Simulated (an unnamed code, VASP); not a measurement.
# Cross-check of CoTe between VASP and the unnamed code

One calculation is typed for both programs; each brings its own data sets. How far apart do they land? The two relaxations start from unlike cells of this crystal (the structure described is the unnamed code's start), so only their ends are compared.

Method: plane waves, with VASP 6.6.1 beside it; RPBE, in the unnamed code.

## Step 1: Set-up

It takes space group P6_3/mmc (No. 194, hexagonal). Conventional cell: a = 3.886 Å, b = 3.886 Å, c = 5.360 Å, α = 90.00°, β = 90.00°, γ = 120.00°. Co has 6 Te at 2.61 Å and 2 Co at 2.68 Å nearest. Nearest to Te lie 6 Co at 2.61 Å. Farther neighbours and most contacts between anions are not listed.

As a file:

```cif
data_structure
_symmetry_space_group_name_H-M 'P6_3/mmc'
_symmetry_Int_Tables_number 194
_cell_length_a 3.8860
_cell_length_b 3.8860
_cell_length_c 5.3600
_cell_angle_alpha 90.000
_cell_angle_beta 90.000
_cell_angle_gamma 120.000
_cell_volume 70.10
loop_
_atom_site_label
_atom_site_type_symbol
_atom_site_symmetry_multiplicity
_atom_site_Wyckoff_symbol
_atom_site_fract_x
_atom_site_fract_y
_atom_site_fract_z
_atom_site_occupancy
Co1 Co 2 a 0.00000 0.00000 0.00000 1
Te1 Te 2 c 0.33333 0.66667 0.25000 1
```

## Step 2: VASP: relaxation of cell and atoms, RPBE

The relaxed volume is the usual yardstick between codes: in a stiff, nearly cubic crystal its relative difference is about their pressure difference at one cell divided by the bulk modulus.

Lines of VASP's logs that name or quote its potential files are left out.

INCAR reads:

```
SYSTEM = CoTe
PREC = Accurate
ENCUT = 600
EDIFF = 1E-07
NELM = 200
ISMEAR = 0
SIGMA = 0.1
LREAL = .FALSE.
ALGO = Normal
GGA = RP
NBANDS = 23
ISPIN = 2
MAGMOM = 0 0 -0 -0
LASPH = .TRUE.
LMAXMIX = 4
LORBIT = 11
LWAVE = .FALSE.
LCHARG = .FALSE.
ISIF = 3
IBRION = 2
NSW = 80
EDIFFG = -0.005
GGA_COMPAT = .FALSE.
NELMIN = 4
KPAR = 2
```

POSCAR reads:

```
CoTe
1.0
    3.9390540375      0.0000000000      0.0000000000
   -1.9695270187      3.4113211557      0.0000000000
    0.0000000000      0.0000000000      5.3502771479
Co Te
2 2
Direct
    0.0000000000      0.0000000000      0.0000000000
    0.0000000000      0.0000000000      0.5000000000
    0.3333332838      0.6666665676      0.2500000000
    0.6666667162      0.3333334324      0.7500000000
```

KPOINTS reads:

```
Automatic mesh
0
Gamma
12 12 8
0 0 0
```

PAW data sets: Co and Te (PBE family, release 64).

The run is started by

```console
$ mpirun -np 2 vasp_std
```

Numbers of over 12 decimals in the logs are rounded to 6 here.

The program printed:

```text
[banner, memory and clock lines left out]
running    2 mpi-ranks, on    1 nodes
 distrk:  each k-point on    1 cores,    2 groups
 distr:  one band on    1 cores,    1 groups

 POSCAR found type information on POSCAR CoTe
 POSCAR found :  2 types and       4 ions
|                                                                             |
|               ----> ADVICE to this user running VASP <----                  |
|                                                                             |
|     You enforced a specific xc type in the INCAR file but a different       |
|     [... a line on the potential file left out ...]
|     I HOPE YOU KNOW WHAT YOU ARE DOING!                                     |
|                                                                             |

 LDA part: xc-table for (Slater+PW92), standard interpolation
 POSCAR, INCAR and KPOINTS ok, starting setup
 FFT: planning ... GRIDC
 FFT: planning ... GRID_SOFT
 FFT: planning ... GRID
 WAVECAR not read
 entering main loop
       N       E                     dE             d eps       ncg     rms          rms(c)
DAV:   1     0.194462623369E+03    0.19446E+03   -0.13521E+04  8740   0.146E+03
DAV:   2    -0.701969378396E+01   -0.20148E+03   -0.19055E+03  8796   0.295E+02
DAV:   3    -0.191136076485E+02   -0.12094E+02   -0.11571E+02 11086   0.865E+01
DAV:   4    -0.194758051139E+02   -0.36220E+00   -0.36163E+00 10493   0.137E+01
DAV:   5    -0.194886393071E+02   -0.12834E-01   -0.12833E-01 12404   0.262E+00    0.131E+01
DAV:   6    -0.209627835772E+02   -0.14741E+01   -0.12764E+01  9499   0.561E+01    0.135E+01
DAV:   7    -0.187492870865E+02    0.22135E+01   -0.81875E+00 10140   0.471E+01    0.527E+00
DAV:   8    -0.186879618417E+02    0.61325E-01   -0.58901E-01 10475   0.676E+00    0.167E+00
DAV:   9    -0.186809022020E+02    0.70596E-02   -0.20525E-02 13011   0.179E+00    0.122E+00
DAV:  10    -0.186795612995E+02    0.13409E-02   -0.36792E-03  9365   0.368E-01    0.460E-01
DAV:  11    -0.186790674953E+02    0.49380E-03   -0.21349E-03 12800   0.589E-01    0.143E-01
DAV:  12    -0.186790850452E+02   -0.17550E-04   -0.23187E-04  9951   0.109E-01    0.124E-01
DAV:  13    -0.186790813064E+02    0.37388E-05   -0.91730E-06 13561   0.280E-02    0.616E-02
DAV:  14    -0.186790851174E+02   -0.38110E-05   -0.31880E-06  9594   0.107E-02    0.168E-02
DAV:  15    -0.186790876476E+02   -0.25302E-05   -0.30813E-06  9467   0.950E-03    0.109E-02
DAV:  16    -0.186790873016E+02    0.34601E-06   -0.17596E-07  8716   0.332E-03    0.451E-03
DAV:  17    -0.186790868590E+02    0.44257E-06   -0.50727E-08  6246   0.164E-03    0.173E-03
DAV:  18    -0.186790869014E+02   -0.42432E-07   -0.75187E-09  4874   0.109E-03
   1 F= -.18679087E+02 E0= -.18669520E+02  d E =-.186791E+02  mag=     0.0000
 curvature:   0.00 expect dE= 0.000E+00 dE for cont linesearch  0.000E+00
 trial: gam= 0.00000 g(F)=  0.186E-41 g(S)=  0.138E-04 ort = 0.000E+00 (trialstep = 0.100E+01)
 search vector abs. value=  0.138E-04
 bond charge predicted
       N       E                     dE             d eps       ncg     rms          rms(c)
DAV:   1    -0.186792498850E+02   -0.16303E-03   -0.19830E-03  9664   0.578E-01    0.112E-01
DAV:   2    -0.186795932855E+02   -0.34340E-03   -0.27293E-03 10102   0.839E-01    0.172E-01
DAV:   3    -0.186790983389E+02    0.49495E-03   -0.12951E-03 10055   0.603E-01    0.255E-02
DAV:   4    -0.186790934850E+02    0.48539E-05   -0.46328E-05  9132   0.418E-02    0.117E-02
DAV:   5    -0.186790922866E+02    0.11984E-05   -0.25111E-06 12542   0.225E-02    0.578E-03
DAV:   6    -0.186790921405E+02    0.14607E-06   -0.16453E-07  7192   0.297E-03    0.367E-03
DAV:   7    -0.186790919674E+02    0.17310E-06   -0.59691E-08  4811   0.322E-03    0.520E-04
DAV:   8    -0.186790919319E+02    0.35523E-07   -0.42046E-08  4734   0.183E-03
   2 F= -.18679092E+02 E0= -.18669540E+02  d E =-.503051E-05  mag=     0.0000
 trial-energy change:   -0.000005  1 .order   -0.000003   -0.000014    0.000008
 step:   0.7440(harm=  0.6278)  dis= 0.00000  next Energy=   -18.679093 (dE=-0.604E-05)
 reached required accuracy - stopping structural energy minimisation
```

Hardware: 2 MPI ranks of Intel Xeon at 2.80GHz (Skylake/Cascade Lake), shared host.

From OUTCAR (step 2):

```text
ion  position               nearest neighbor table
   1  0.000  0.000  0.000-   3 2.64   4 2.64   4 2.64   3 2.64   4 2.64   3 2.64   2 2.68   2 2.68

  LATTYP: Found a hexagonal cell.
 ALAT       =     3.9390540375
 C/A-ratio  =     1.3582644709

 Subroutine GETGRP returns: Found 24 space group operations
 (whereof 12 operations were pure point group operations)

The static configuration has the point symmetry D_3d.
 The point group associated with its full space group is D_6h.

 Found     95 irreducible k-points:

   k-points           NKPTS =     95   k-points in BZ     NKDIM =     95   number of bands    NBANDS=     23

   dimension x,y,z NGX =    32 NGY =   32 NGZ =   48
   dimension x,y,z NGXF=    64 NGYF=   64 NGZF=   96

   ENCUT  =  600.0 eV  44.10 Ry    6.64 a.u.   7.87  7.87 10.69*2*pi/ulx,y,z

   NELECT =      30.0000    total number of electrons

 k-points in reciprocal lattice and weights: Automatic mesh
   0.00000000  0.00000000  0.00000000       0.001
   0.08333333  0.00000000  0.00000000       0.005
   0.16666667  0.00000000  0.00000000       0.005
   0.25000000  0.00000000  0.00000000       0.005
   0.33333333  0.00000000  0.00000000       0.005
   0.41666667 -0.00000000  0.00000000       0.005
   0.50000000  0.00000000  0.00000000       0.003
   0.08333333  0.08333333  0.00000000       0.005
   0.16666667  0.08333333  0.00000000       0.010
[...]
0.33333333  0.25000000  0.50000000       0.010
   0.33333333  0.33333333  0.50000000       0.002

 average (electrostatic) potential at core
       1 -78.2015       2 -78.2015       3 -85.4073       4 -85.4073

 E-fermi :  10.1710

 spin component 1
 k-point     1 :       0.0000    0.0000    0.0000
  band No.  band energies     occupation
    ...
     10       8.6834      1.00000
     11       9.2807      1.00000
     12       9.2807      1.00000
     13       9.5322      1.00000
     14       9.5322      1.00000
     15      10.6808      0.00000
     16      11.4779      0.00000
     17      12.2187      0.00000
     18      12.2187      0.00000
     19      12.5454      0.00000
    ...

 k-point     2 :       0.0833    0.0000    0.0000
  band No.  band energies     occupation
    ...
     10       8.7074      1.00000
     11       9.1011      1.00000
     12       9.3213      1.00000
     13       9.5196      1.00000
     14       9.5325      1.00000
     15      10.6511      0.00000
     16      11.5676      0.00000
     17      11.6692      0.00000
     18      12.2252      0.00000
     19      13.3094      0.00000
    ...

 k-point     3 :       0.1667    0.0000    0.0000
  band No.  band energies     occupation
    ...
     10       8.7745      1.00000
     11       8.9276      1.00000
     12       9.3166      1.00000
     13       9.4939      1.00000
     14       9.5339      1.00000
     15      10.5458      0.00000
     16      11.1258      0.00000
     17      11.6934      0.00000
     18      12.2973      0.00000
     19      13.8774      0.00000
    ...

 k-point     4 :       0.2500    0.0000    0.0000
  band No.  band energies     occupation
    ...
     10       8.8486      1.00000
     11       8.8703      1.00000
     12       9.2000      1.00000
     13       9.4659      1.00000
     14       9.5372      1.00000
     15      10.3032      0.03081
     16      10.6324      0.00000
     17      11.6499      0.00000
     18      12.4563      0.00000
     19      13.8073      0.00000
    ...

 k-point     5 :       0.3333    0.0000    0.0000
  band No.  band energies     occupation
    ...
     11       8.9709      1.00000
     12       9.0426      1.00000
     13       9.4384      1.00000
     14       9.5430      1.00000
     15       9.8802      0.99998
     16      10.2547      0.11835
     17      11.4952      0.00000
     18      12.6334      0.00000
     19      13.6852      0.00000
     20      15.0235      0.00000
    ...

 k-point     6 :       0.4167   -0.0000    0.0000
  band No.  band energies     occupation
    ...
     12       9.0471      1.00000
     13       9.3724      1.00000
     14       9.4867      1.00000
     15       9.5500      1.00000
     16      10.0491      0.95766
     17      11.3902      0.00000
     18      12.7610      0.00000
     19      13.6639      0.00000
     20      14.5812      0.00000
     21      15.0054      0.00000
    ...

  Total        0.0113294      0.0113294      0.0148132      0.0000000      0.0000000      0.0000000
  in kB        0.2526505      0.2526505      0.3303409      0.0000000      0.0000000      0.0000000
  external PRESSURE =       0.2785473 kB  Pullay stress =       0.0000000 kB

  energy-cutoff  :      600.00
  volume of cell :       71.84
      direct lattice vectors                 reciprocal lattice vectors
     3.937983241 -0.000000000  0.000000000     0.253937089  0.146610634 -0.000000000
    -1.968991621  3.410393819  0.000000000     0.000000000  0.293221268 -0.000000000
     0.000000000  0.000000000  5.349554967    -0.000000000 -0.000000000  0.186931438

 POSITION                                       TOTAL-FORCE (eV/Angst)
 -----------------------------------------------------------------------------------
      0.00000      0.00000      5.34955         0.000000     -0.000000     -0.000000
      0.00000      0.00000      2.67478         0.000000      0.000000     -0.000000
      0.00000      2.27360      1.33739        -0.000000     -0.000000      0.000000
      1.96899      1.13680      4.01217         0.000000      0.000000     -0.000000
 -----------------------------------------------------------------------------------
    total drift:                               -0.000000      0.000000      0.000000

  FREE ENERGIE OF THE ION-ELECTRON SYSTEM (eV)
  ---------------------------------------------------
  free  energy   TOTEN  =       -18.6790919319 eV

  energy  without entropy=      -18.6599872016  energy(sigma->0) =      -18.66953957

 reached required accuracy - stopping structural energy minimisation

 total charge
# of ion       s       p       d       tot
------------------------------------------
    1        0.371   0.397   7.483   8.250
    2        0.371   0.397   7.483   8.250
    3        1.353   1.904   0.106   3.363
    4        1.353   1.904   0.106   3.363
--------------------------------------------------
tot          3.448   4.602  15.178  23.227

 magnetization (x)
# of ion       s       p       d       tot
------------------------------------------
    1        0.000   0.000   0.000   0.000
    2        0.000   0.000   0.000   0.000
    3        0.000  -0.000  -0.000  -0.000
    4        0.000  -0.000  -0.000  -0.000
--------------------------------------------------
tot          0.000  -0.000   0.000   0.000

[... 3 further parts left out ...]
```

CONTCAR:

```
CoTe
   1.00000000000000
     3.9379832413612408   -0.0000000000000157    0.0000000000000000
    -1.9689916206306475    3.4103938188031537    0.0000000000000000
     0.0000000000000000    0.0000000000000000    5.3495549667617697
  Co              Te
     2     2
Direct
     0.0000000000000000    0.0000000000000000    1.0000000000000000
     0.0000000000000000    0.0000000000000000    0.5000000000000000
     0.3333332838000018    0.6666665675999965    0.2500000000000000
     0.6666667161999982    0.3333334324000035    0.7500000000000000
```

This run allows spin, but its moments start at zero, where symmetry between the spins tends to hold them, although Co can carry a moment.

(Continued in part 2 of 2.)

[Lines on the potential files, build, host, timing and source positions are cut from VASP's logs without a mark.]

[Logs are printed without paths, hosts, clocks, repeated set-up lines and the standing remarks that a program may print on its own settings, such as how far it seeks lower states.]

[Hosts, paths, dates, database ids (printed as entryN), source tags and the programs' standing remarks are cut or masked in the printed files.]

[VASP runs that did not converge can be left out without a line of their own.]
